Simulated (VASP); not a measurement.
# LaS2 (P4/nmm) in VASP: settings compared

The runs below take LaS2 through relaxation of cell and atoms, with BLYP+D3(BJ), PBEsol, LDA.

Program: VASP 6.6.1. These are calculated values, not measurements. Logs are shortened: lines on timing, memory, paths and dates and some standing lists are left out, and cuts for length are marked.

### Step 1. The cell of the first run

Symmetry: P4/nmm, No. 129, tetragonal system. Conventional cell: a = 4.046 Å, b = 4.046 Å, c = 8.318 Å, α = 90.00°, β = 90.00°, γ = 90.00°. La (site symmetry 4mm) has 9 S at 2.95 to 3.06 Å within 3.9 Å. Within 3.9 Å of S (site symmetry 4mm) lie 5 La at 2.95 to 3.00 Å and 8 S at 3.64 to 3.65 Å. Within 3.8 Å of S (site symmetry -4m2) lie 8 S at 2.86 to 3.64 Å and 4 La at 3.06 Å.

### Step 2. Relaxation of cell and atoms, BLYP+D3(BJ)

Input file INCAR:

```
PREC = Accurate ; ENCUT = 600
EDIFF = 1E-6 ; ISMEAR = 1
SIGMA = 0.1 ; LREAL = F
LASPH = T ; NELM = 60
ALGO = Normal ; ISIF = 3
LWAVE = F ; LCHARG = F
GGA = B5 ; ALDAX = 1.0
AGGAX = 1.0 ; AGGAC = 1.0
ALDAC = 0.0 ; IVDW = 12
VDW_S6 = 1.0 ; VDW_S8 = 2.6996
VDW_A1 = 0.4298 ; VDW_A2 = 4.2359
IBRION = 2 ; NSW = 80
EDIFFG = -0.01
```

Input file KPOINTS:

```
Automatic mesh
0
Gamma
  4 4 2
```

Input file POSCAR:

```
LaS2
1.0
    4.0463400000      0.0000000000      0.0000000000
    0.0000000000      4.0463400000      0.0000000000
    0.0000000000      0.0000000000      8.3176800000
La S
2 4
Direct
    0.0000000000      0.5000000000      0.7242300000
    0.5000000000      0.0000000000      0.2757700000
    0.0000000000      0.5000000000      0.3639700000
    0.5000000000      0.0000000000      0.6360300000
    0.0000000000      0.0000000000      0.0000000000
    0.5000000000      0.5000000000      0.0000000000
```

Potentials or basis: VASP PAW PBE potentials, release 64 (La, S).

On the command line:

```sh
> cat potpaw_PBE.64/La/POTCAR potpaw_PBE.64/S/POTCAR > POTCAR
> mpirun -np 1 vasp_std > vasp.out
```

OUTCAR:

```text
PREC = Accurate
   ENCUT = 600
   EDIFF = 1E-6
   ISMEAR = 1
   LREAL = F
   LASPH = T
   NELM = 60
   ISIF = 3
   GGA = B5
   IVDW = 12
   IBRION = 2
   NSW = 80
   EDIFFG = -0.01
 IVDW          = 12

 ion  position               nearest neighbor table
   1  0.000  0.500  0.724-   4 2.95   4 2.95   4 2.95   4 2.95   3 3.00   5 3.06   6 3.06   6 3.06
                             5 3.06
   2  0.500  0.000  0.276-   3 2.95   3 2.95   3 2.95   3 2.95   4 3.00   6 3.06   6 3.06   5 3.06
                             5 3.06
   3  0.000  0.500  0.364-   2 2.95   2 2.95   2 2.95   2 2.95   1 3.00
   4  0.500  0.000  0.636-   1 2.95   1 2.95   1 2.95   1 2.95   2 3.00
   5  0.000  0.000  0.000-   1 3.06   2 3.06   1 3.06   2 3.06
   6  0.500  0.500  0.000-   1 3.06   2 3.06   2 3.06   1 3.06

  LATTYP: Found a simple tetragonal cell.
 ALAT       =     4.0463400000
 C/A-ratio  =     2.0556058067

  Lattice vectors:

 A1 = (   4.0463400000,   0.0000000000,   0.0000000000)
 A2 = (   0.0000000000,   4.0463400000,   0.0000000000)
 A3 = (   0.0000000000,   0.0000000000,   8.3176800000)

Analysis of symmetry for initial positions (statically):
=====================================================================
 Subroutine PRICEL returns:
 Original cell was already a primitive cell.

 Routine SETGRP: Setting up the symmetry group for a
 simple tetragonal supercell.

 Subroutine GETGRP returns: Found 16 space group operations
 (whereof  8 operations were pure point group operations)
 out of a pool of 16 trial point group operations.

The static configuration has the point symmetry D_2d.
 The point group associated with its full space group is D_4h.

Analysis of symmetry for dynamics (positions and initial velocities):
=====================================================================
 Subroutine PRICEL returns:
 Original cell was already a primitive cell.

 Routine SETGRP: Setting up the symmetry group for a
 simple tetragonal supercell.

 Subroutine GETGRP returns: Found 16 space group operations
 (whereof  8 operations were pure point group operations)
 out of a pool of 16 trial point group operations.

The dynamic configuration has the point symmetry D_2d.
 The point group associated with its full space group is D_4h.

 Subroutine INISYM returns: Found 16 space group operations
 (whereof  8 operations are pure point group operations),
 and found     1 'primitive' translations

----------------------------------------------------------------------------------------

                                     Primitive cell

  volume of cell :     136.1843
[... 62 lines left out ...]
  0.500000  0.000000  0.500000      2.000000
  0.250000  0.250000  0.500000      4.000000
  0.500000  0.250000  0.500000      4.000000
  0.500000  0.500000  0.500000      1.000000
   k-points           NKPTS =     12   k-points in BZ     NKDIM =     12   number of bands    NBANDS=     27
   number of dos      NEDOS =    301   number of ions     NIONS =      6
   total plane-waves  NPLWV =  71680
   dimension x,y,z NGX =    32 NGY =   32 NGZ =   70
   dimension x,y,z NGXF=    64 NGYF=   64 NGZF=  140
   ions per type =               2   4
   NGX,Y,Z   is equivalent  to a cutoff of  13.15, 13.15, 13.99 a.u.
   NGXF,Y,Z  is equivalent  to a cutoff of  26.29, 26.29, 27.98 a.u.
 SYSTEM =  unknown system
   PREC   = accura    normal or accurate (medium, high low for compatibility)
   ISTART =      0    job   : 0-new  1-cont  2-samecut
   ICHARG =      2    charge: 1-file 2-atom 10-const
   ISPIN  =      1    spin polarized calculation?
   LNONCOLLINEAR =      F non collinear calculations
   LSORBIT =      F    spin-orbit coupling
   LASPH  =      T    aspherical Exc in radial PAW
   ENCUT  =  600.0 eV  44.10 Ry    6.64 a.u.   8.08  8.08 16.61*2*pi/ulx,y,z
   NELM   =     60;   NELMIN=  2; NELMDL= -5     # of ELM steps
   EDIFF  = 0.1E-05   stopping-criterion for ELM
   LREAL  =      F    real-space projection
   EDIFFG = -.1E-01   stopping-criterion for IOM
   NSW    =     80    number of steps for IOM
   IBRION =      2    ionic relax: 0-MD 1-quasi-New 2-CG
   NFREE  =      1    steps in history (QN), initial steepest desc. (CG)
   ISIF   =      3    stress and relaxation
   ISYM   =      2    0-nonsym 1-usesym 2-fastsym
   POTIM  = 0.5000    time-step for ionic-motion
   TEBEG  =    0.0;   TEEND  =   0.0 temperature during run
   PSTRESS=    0.0 pullay stress
   NELECT =      46.0000    total number of electrons
   NUPDOWN=      -1.0000    fix difference up-down
   EMIN   =  10.00;   EMAX   =-10.00  energy-range for DOS
   EFERMI =   0.00;   METHOD = LEGACY
   ISMEAR =     1;   SIGMA  =   0.10  broadening in eV -4-tet -1-fermi 0-gaus
   EFERMI_NEDOS =   21; number of points for ismear=-14 and -15
   IALGO  =     38    algorithm
   IMIX   =      4    mixing-type and parameters
     AMIX     =   0.40;   BMIX     =  1.00
     AMIX_MAG =   1.60;   BMIX_MAG =  1.00
  volume/ion in A,a.u.               =      22.70       153.17
  Fermi-wavevector in a.u.,A,eV,Ry     =   1.140123  2.154520 17.685954  1.299881
  Thomas-Fermi vector in A             =   2.276826
   LORBIT       =      0    0 simple, 1 ext, 2 COOP (PROOUT), +10 PAW based schemes
   GGA     = B5    functional components
   LHFCALC =     F    Hartree Fock is set to
   AEXX    =    0.0000 exact exchange contribution
   IVDW    =    12    specifies the selected vdW correction
   LEPSILON=     F    determine dielectric tensor
   LRPA    =     F    only Hartree local field effects (RPA)
 conjugate gradient relaxation of ions
 non-spin polarized calculation
 Methfessel and Paxton  Order N= 1 SIGMA  =   0.10
  energy-cutoff  :      600.00
  volume of cell :      136.18
 maximum number of plane-waves:      4573
   NGX = 17   NGY = 17   NGZ = 33

--------------------------------------- Ionic step        1  -------------------------------------------

 number of electron      45.9999991 magnetization

 Free energy of the ion-electron system (eV)
  ---------------------------------------------------
  ext. energy  EPLUGINS =         0.00000000
  ---------------------------------------------------
  free energy    TOTEN  =       -33.21989725 eV

  energy without entropy =      -33.22086988  energy(sigma->0) =      -33.22022146

------------------------ aborting loop because EDIFF is reached ----------------------------------------

 Edisp (eV)   -5.46811

 E8    (eV) :    -4.0969
[... 211 lines left out ...]
--------------------------------------- Ionic step        6  -------------------------------------------

 number of electron      45.9999996 magnetization

 Free energy of the ion-electron system (eV)
  ---------------------------------------------------
  ext. energy  EPLUGINS =         0.00000000
  ---------------------------------------------------
  free energy    TOTEN  =       -33.13254956 eV

  energy without entropy =      -33.13359882  energy(sigma->0) =      -33.13289931

 E-fermi :   7.6310     XC(G=0):  -9.6082

 val. band max:        7.5506893729   @ k =   0.2500   0.0000   0.5000
 cond. band min:       8.0735294036   @ k =   0.5000   0.2500   0.0000
 fundamental gap:      0.5228400306
 Fermi energy:         7.6309913202

 k-point     1 :       0.0000    0.0000    0.0000
  band No.  band energies     occupation
      1     -24.4018      2.00000
      2     -24.3865      2.00000
      3      -8.8050      2.00000
      4      -8.1100      2.00000
      5      -8.0060      2.00000
      6      -8.0060      2.00000
[... 386 lines left out ...]
  FREE ENERGIE OF THE ION-ELECTRON SYSTEM (eV)
  ---------------------------------------------------
  free  energy   TOTEN  =       -38.7012320764 eV

  energy  without entropy=      -38.7022813331  energy(sigma->0) =      -38.70158183

 reached required accuracy - stopping structural energy minimisation
```

CONTCAR:

```text
LaS2
   1.00000000000000
     4.0172718399114764    0.0000000000000000    0.0000000000000000
     0.0000000000000000    4.0172718399114764    0.0000000000000000
    -0.0000000000000000    0.0000000000000000    8.2880705637975289
  La              S
     2     4
Direct
     1.0000000000000000    0.5000000000000000    0.7241108719530811
     0.5000000000000000    1.0000000000000000    0.2758891280469188
     0.0000000000000000    0.5000000000000000    0.3660950007120163
     0.5000000000000000    0.0000000000000000    0.6339049992879836
     0.0000000000000000    0.0000000000000000    1.0000000000000000
     0.5000000000000000    0.5000000000000000    1.0000000000000000

  0.00000000E+00  0.00000000E+00  0.00000000E+00
  0.00000000E+00  0.00000000E+00  0.00000000E+00
  0.00000000E+00  0.00000000E+00  0.00000000E+00
  0.00000000E+00  0.00000000E+00  0.00000000E+00
  0.00000000E+00  0.00000000E+00  0.00000000E+00
  0.00000000E+00  0.00000000E+00  0.00000000E+00
```

It took 8.6 min on 1 thread of Intel Xeon 6975P-C, shared host; peak memory 0.31 GiB.

Results:

| Item | Value |
| --- | --- |
| Free energy | -38.7012 eV |
| Relaxed volume | 22.29 Å³/atom |
| Relaxed cell | a = 4.017 Å, b = 4.017 Å, c = 8.288 Å, α = 90.00°, β = 90.00°, γ = 90.00° |
| Space group after relaxing (to 0.05 Å) | P4/nmm (No. 129) |
| Energy gained by relaxing | 2.2 meV/atom |
| Ionic steps | 6 |
| Pressure after relaxing | 0.0 GPa |
| Band gap on the k mesh | zero (band 23 reaches 9.39 eV, above the bottom of band 24 at 6.02 eV) |
| Dispersion energy per atom | -0.928 eV |

Forces on the atoms (eV/Å):
```
La   0.000  0.000 -0.001
La   0.000  0.000  0.001
S    0.000  0.000 -0.002
S    0.000  0.000  0.002
S    0.000  0.000  0.000
S    0.000  0.000  0.000
```

Step by step:
| step | energy change (eV) | largest force (eV/Å) | pressure (GPa) | volume (Å³) |
| --- | --- | --- | --- | --- |
| 1 | 0.0000 | 0.0966 | -1.45 | 136.18 |
| 2 | -0.0071 | 0.0824 | 1.03 | 132.18 |
| 3 | -0.0118 | 0.0877 | 0.04 | 133.71 |
| 4 | -0.0125 | 0.0646 | 0.02 | 133.73 |
| 5 | -0.0132 | 0.0216 | -0.01 | 133.78 |
| 6 | -0.0132 | 0.0023 | 0.01 | 133.76 |

Final structure:
```
CELL_PARAMETERS angstrom
4.01727 0.00000 0.00000
0.00000 4.01727 0.00000
0.00000 0.00000 8.28807
ATOMIC_POSITIONS crystal
La 0.00000 0.50000 0.72411
La 0.50000 0.00000 0.27589
S 0.00000 0.50000 0.36610
S 0.50000 0.00000 0.63391
S 0.00000 0.00000 0.00000
S 0.50000 0.50000 0.00000
```

Levels at points of the mesh, in eV from the Fermi level:
```
           k point  band 20  band 21  band 22  band 23  band 24  band 25
(0.00, 0.00, 0.00)    -1.20    -1.20    -0.42     0.50     0.91     0.91
(0.50, 0.00, 0.00)    -2.19    -2.05    -2.05    -1.61    -1.61     2.38
(0.50, 0.50, 0.00)    -2.28    -1.38    -1.38     1.76     1.76     2.33
(0.00, 0.00, 0.50)    -1.45    -1.14    -1.14     0.91     0.91     1.07
(0.50, 0.00, 0.50)    -2.15    -2.05    -2.05    -1.15    -1.15     2.38
(0.50, 0.50, 0.50)    -1.83    -1.38    -1.38     1.75     1.75     2.38
```

Caveat: the k points lie up to 0.39 Å⁻¹ apart in the final cell; the PAW data sets were made with another functional, which shifts forces and pressure a little; spin-orbit coupling is left out, which moves the levels of the heavy elements; pairwise dispersion overbinds metals, which lowers pressure and volume.

(Continued in part 2 of 2.)
